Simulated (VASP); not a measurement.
# CeO2 (Fm-3m) in VASP: dielectric tensor with PBEsol+U

Aim: the dielectric tensor of CeO2 with PBEsol+U.

All numbers are computed with VASP 6.6.1; they aren't measurements. Logs are shortened: lines on timing, memory, paths and dates and some standing lists are left out, and cuts for length are marked.

### 1 The cell of the first run

The structure is cubic, space group Fm-3m (No. 225). Conventional cell: a = 5.407 Å, b = 5.407 Å, c = 5.407 Å, α = 90.00°, β = 90.00°, γ = 90.00°. Ce (site symmetry m-3m) has 8 O at 2.34 Å within 3.1 Å. O (site symmetry -43m) has 4 Ce at 2.34 Å and 6 O at 2.70 Å within 3.1 Å.

### 2 Dielectric tensor, PBEsol+U

The input, INCAR:

```
PREC     = Accurate       # precision mode
ENCUT    = 520            # plane-wave cutoff, eV
EDIFF    = 1E-8           # SCF threshold, eV
ISMEAR   = 0              # smearing method
SIGMA    = 0.01           # smearing width, eV
LREAL    = F              # projectors in reciprocal space
LASPH    = T              # aspherical terms in the spheres
NELM     = 150            # most SCF steps
ALGO     = Normal         # electronic algorithm
ISIF     = 2              # what is computed and relaxed
LWAVE    = F              # write WAVECAR
LCHARG   = F              # write CHGCAR
LMAXMIX  = 6              # l up to which the mixer works
LDAU     = T              # DFT+U
LDAUTYPE = 2            
LDAUL    = 3 -1           # shell
LDAUU    = 5 0            # U, eV
LDAUJ    = 0 0          
LDAUPRINT= 1            
GGA      = PS             # functional
LEPSILON = T              # dielectric tensor by DFPT
```

The input, KPOINTS:

```
Automatic mesh
0
Gamma
  7 7 7
```

The input, POSCAR:

```
CeO2
1.0
    0.0000000000      2.7036500000      2.7036500000
    2.7036500000      0.0000000000      2.7036500000
    2.7036500000      2.7036500000      0.0000000000
Ce O
1 2
Direct
    0.0000000000      0.0000000000      0.0000000000
    0.7500000000      0.7500000000      0.7500000000
    0.2500000000      0.2500000000      0.2500000000
```

Potentials or basis: VASP PAW PBE potentials, release 64 (Ce, O).

Started as:

```console
$ cat potpaw_PBE.64/Ce/POTCAR potpaw_PBE.64/O/POTCAR > POTCAR
$ mpirun -np 1 vasp_std > vasp.out
```

OUTCAR:

```text
PREC = Accurate
   ENCUT = 520
   EDIFF = 1E-8
   ISMEAR = 0
   LREAL = F
   LASPH = T
   NELM = 150
   ISIF = 2
   GGA = PS
   LEPSILON = T

 ion  position               nearest neighbor table
   1  0.000  0.000  0.000-   2 2.34   2 2.34   2 2.34   2 2.34   3 2.34   3 2.34   3 2.34   3 2.34

   2  0.750  0.750  0.750-   1 2.34   1 2.34   1 2.34   1 2.34
   3  0.250  0.250  0.250-   1 2.34   1 2.34   1 2.34   1 2.34

  LATTYP: Found a face centered cubic cell.
 ALAT       =     5.4073000000

  Lattice vectors:

 A1 = (   0.0000000000,   2.7036500000,   2.7036500000)
 A2 = (   2.7036500000,   0.0000000000,   2.7036500000)
 A3 = (   2.7036500000,   2.7036500000,   0.0000000000)

Analysis of symmetry for initial positions (statically):
=====================================================================
 Subroutine PRICEL returns:
 Original cell was already a primitive cell.

 Routine SETGRP: Setting up the symmetry group for a
 face centered cubic supercell.

 Subroutine GETGRP returns: Found 48 space group operations
 (whereof 48 operations were pure point group operations)
 out of a pool of 48 trial point group operations.

The static configuration has the point symmetry O_h .

Analysis of symmetry for dynamics (positions and initial velocities):
=====================================================================
 Subroutine PRICEL returns:
 Original cell was already a primitive cell.

 Routine SETGRP: Setting up the symmetry group for a
 face centered cubic supercell.

 Subroutine GETGRP returns: Found 48 space group operations
 (whereof 48 operations were pure point group operations)
 out of a pool of 48 trial point group operations.

The dynamic configuration has the point symmetry O_h .

 Subroutine INISYM returns: Found 48 space group operations
 (whereof 48 operations are pure point group operations),
 and found     1 'primitive' translations

----------------------------------------------------------------------------------------

                                     Primitive cell

  volume of cell :      39.5259

  direct lattice vectors                    reciprocal lattice vectors
     0.000000000  2.703650000  2.703650000    -0.184935180  0.184935180  0.184935180
     2.703650000  0.000000000  2.703650000     0.184935180 -0.184935180  0.184935180
     2.703650000  2.703650000  0.000000000     0.184935180  0.184935180 -0.184935180

  length of vectors
     3.823538498  3.823538498  3.823538498     0.320317128  0.320317128  0.320317128

  position of ions in fractional coordinates (direct lattice)
     0.000000000  0.000000000  0.000000000
     0.750000000  0.750000000  0.750000000
     0.250000000  0.250000000  0.250000000

  ion indices of the primitive-cell ions
   primitive index   ion index
                 1           1
                 2           2
                 3           3

----------------------------------------------------------------------------------------

 KPOINTS: Automatic mesh

Automatic generation of k-mesh.
 Grid dimensions read from file:
 generate k-points for:    7    7    7

 Generating k-lattice:

  Cartesian coordinates                     Fractional coordinates (reciprocal lattice)
    -0.026419311  0.026419311  0.026419311     0.142857143  0.000000000  0.000000000
     0.026419311 -0.026419311  0.026419311     0.000000000  0.142857143  0.000000000
     0.026419311  0.026419311 -0.026419311     0.000000000  0.000000000  0.142857143

  Length of vectors
[... 130 lines left out ...]
  o =  0.1393  v =  0.0000  0.0000  0.0000  0.0000  0.0000  0.0000  0.0000  0.0000  1.0000 -0.0000  0.0000  0.0000  0.0000 -0.0000      0.0000  0.0000  0.0000  0.0000  0.0000  0.0000  0.0000  0.0000  0.0000  0.0000  0.0000  0.0000  0.0000  0.0000
  o =  0.1393  v =  0.0000  1.0000 -0.0000  0.0000  0.0000  0.0000 -0.0000  0.0000  0.0000  0.0000  0.0000  0.0000  0.0000  0.0000      0.0000  0.0000  0.0000  0.0000  0.0000  0.0000  0.0000  0.0000  0.0000  0.0000  0.0000  0.0000  0.0000  0.0000

--------------------------------------- Ionic step        1  -------------------------------------------

 number of electron      23.9999996 magnetization

 E-fermi :   5.5849     XC(G=0): -11.6310

 val. band max:        5.5247069111   @ k =  -0.2857   0.2857   0.0000
 cond. band min:       8.0387905836   @ k =  -0.4286   0.1429   0.0000
 fundamental gap:      2.5140836725
 Fermi energy:         5.5849491257

 k-point     1 :       0.0000    0.0000    0.0000
  band No.  band energies     occupation
      1     -27.9040      2.00000
      2     -10.8261      2.00000
      3      -9.9067      2.00000
      4      -9.9067      2.00000
      5      -9.9067      2.00000
      6      -9.7130      2.00000
[... 357 lines left out ...]
      3     -12.5752      2.00000
      4     -10.4380      2.00000
      5      -8.1049      2.00000
      6      -7.4680      2.00000
[... 8 lines left out ...]
     15       8.3429      0.00000
     16       8.5032      0.00000

  FORCE on cell =-STRESS in cart. coord.  units (eV):
  Direction    XX          YY          ZZ          XY          YZ          ZX
  --------------------------------------------------------------------------------------
  -------------------------------------------------------------------------------------
  Total        0.9565602      0.9565602      0.9565602      0.0000000      0.0000000     -0.0000000
  in kB       38.7740776     38.7740776     38.7740776      0.0000000      0.0000000     -0.0000000
  external PRESSURE =      38.7740776 kB  Pullay stress =       0.0000000 kB

 VOLUME and BASIS-vectors are now :
 -----------------------------------------------------------------------------
  energy-cutoff  :      520.00
  volume of cell :       39.53
      direct lattice vectors                 reciprocal lattice vectors
     0.000000000  2.703650000  2.703650000    -0.184935180  0.184935180  0.184935180
     2.703650000  0.000000000  2.703650000     0.184935180 -0.184935180  0.184935180
     2.703650000  2.703650000  0.000000000     0.184935180  0.184935180 -0.184935180

 POSITION                                       TOTAL-FORCE (eV/Angst)
 -----------------------------------------------------------------------------------
      0.00000      0.00000      0.00000         0.000000     -0.000000      0.000000
      4.05548      4.05548      4.05548         0.000000      0.000000     -0.000000
      1.35183      1.35183      1.35183        -0.000000     -0.000000     -0.000000
 -----------------------------------------------------------------------------------
    total drift:                                0.000000      0.000000      0.000000

  FREE ENERGIE OF THE ION-ELECTRON SYSTEM (eV)
  ---------------------------------------------------
  free  energy   TOTEN  =       -25.6004845722 eV

  energy  without entropy=      -25.6004845722  energy(sigma->0) =      -25.60048457

 HEAD OF MICROSCOPIC STATIC DIELECTRIC TENSOR (INDEPENDENT PARTICLE, excluding Hartree and local field effects)
 ------------------------------------------------------
           6.728273     0.000000     0.000000
           0.000000     6.728273     0.000000
          -0.000000     0.000000     6.728273
 ------------------------------------------------------

 Free energy of the ion-electron system (eV)
  ---------------------------------------------------
  ---------------------------------------------------
  free energy    TOTEN  =        -0.63078781 eV

  energy without entropy =       -0.63078781

------------------------ aborting loop because EDIFF is reached ----------------------------------------

--------------------------------------- Ionic step        2  -------------------------------------------

------------------------ aborting loop because EDIFF is reached ----------------------------------------

--------------------------------------- Ionic step        3  -------------------------------------------

 Free energy of the ion-electron system (eV)
  ---------------------------------------------------
  ---------------------------------------------------
  free energy    TOTEN  =        -0.63081084 eV

  energy without entropy =       -0.63081084

------------------------ aborting loop because EDIFF is reached ----------------------------------------

 PIEZOELECTRIC TENSOR FIELD DIRECTION 3  (e Angst)
 -----------------------------------------------------------------------------
    -0.00005  0.00000 -0.00000           ( -0.00007  0.00000 -0.00000)
     0.00000 -0.00005  0.00000           (  0.00000 -0.00007  0.00000)
    -0.00000  0.00000  0.00025           ( -0.00000  0.00000  0.00001)

 PIEZOELECTRIC TENSOR FIELD DIRECTION 3  (C/m^2)
 -----------------------------------------------------------------------------
    -0.00002  0.00000 -0.00000
     0.00000 -0.00002  0.00000
    -0.00000  0.00000  0.00010

 MACROSCOPIC STATIC DIELECTRIC TENSOR (including local field effects in DFT)
 ------------------------------------------------------
           6.536865    -0.000000     0.000000
          -0.000000     6.536865     0.000000
           0.000000    -0.000000     6.536865
 ------------------------------------------------------

 PIEZOELECTRIC TENSOR (including local field effects)  for field in x, y, z        (e  Angst)
          XX          YY          ZZ          XY          YZ          ZX
  --------------------------------------------------------------------------------
  x     0.00000     0.00000     0.00000     0.00000     0.00000     0.00000
  y     0.00000     0.00000     0.00000     0.00000     0.00000     0.00000
  z     0.00000     0.00000     0.00000     0.00000     0.00000     0.00000

 PIEZOELECTRIC TENSOR (including local field effects)  for field in x, y, z        (C/m^2)
          XX          YY          ZZ          XY          YZ          ZX
  --------------------------------------------------------------------------------
  x     0.00000     0.00000     0.00000     0.00000     0.00000     0.00000
  y     0.00000     0.00000     0.00000     0.00000     0.00000     0.00000
  z     0.00000     0.00000     0.00000     0.00000     0.00000     0.00000

 BORN EFFECTIVE CHARGES (including local field effects) (in |e|, cummulative output)
 ---------------------------------------------------------------------------------
 ion    1
    1     5.54932     0.00000     0.00000
    2     0.00000     5.54932    -0.00000
    3     0.00000    -0.00000     5.54932
 ion    2
    1    -2.77466    -0.00000     0.00000
    2     0.00000    -2.77466     0.00000
    3    -0.00000     0.00000    -2.77466
 ion    3
    1    -2.77466     0.00000     0.00000
    2     0.00000    -2.77466     0.00000
    3     0.00000     0.00000    -2.77466
```

Run time: 5 min. Hardware: 1 thread of Intel Xeon 6975P-C (Granite Rapids), shared host; peak memory 0.23 GiB.

What came out:

- Band gap on the k mesh: 2.51 eV (least direct gap 2.63 eV)
- Electronic dielectric tensor (diagonal): 6.54
- Born charges (mean of the diagonal): Ce +5.55; O -2.77 e

Levels at points of the mesh, in eV from the valence-band top:
```tsv
k point	band 9	band 10	band 11	band 12	band 13	band 14	band 15	band 16
(0.00, 0.00, 0.00)	-4.10	-0.46	-0.46	-0.46	2.72	3.00	3.00	3.00
```

Electronic dielectric tensor:
```
6.54 0.00 0.00
0.00 6.54 0.00
0.00 0.00 6.54
```

Born effective charge tensors (e):
atom 1, Ce
```
5.55 0.00 0.00
0.00 5.55 0.00
0.00 0.00 5.55
```
atom 2, O
```
-2.77  0.00  0.00
 0.00 -2.77  0.00
 0.00  0.00 -2.77
```
atom 3, O
```
-2.77  0.00  0.00
 0.00 -2.77  0.00
 0.00  0.00 -2.77
```

Eigenvalues of the final occupation matrices:
| site | spin | trace | eigenvalues |
| --- | --- | --- | --- |
| site 1 f | 1 | 0.36 | 0.03 0.03 0.03 0.05 0.05 0.05 0.14 |
| site 1 f | 2 | 0.36 | 0.03 0.03 0.03 0.05 0.05 0.05 0.14 |

Caveat: the PAW data sets were made with another functional, which shifts forces and pressure a little; spin-orbit coupling is left out, which moves the levels of the heavy elements; an odd mesh through Γ misses points on the zone boundary, where band edges can lie.
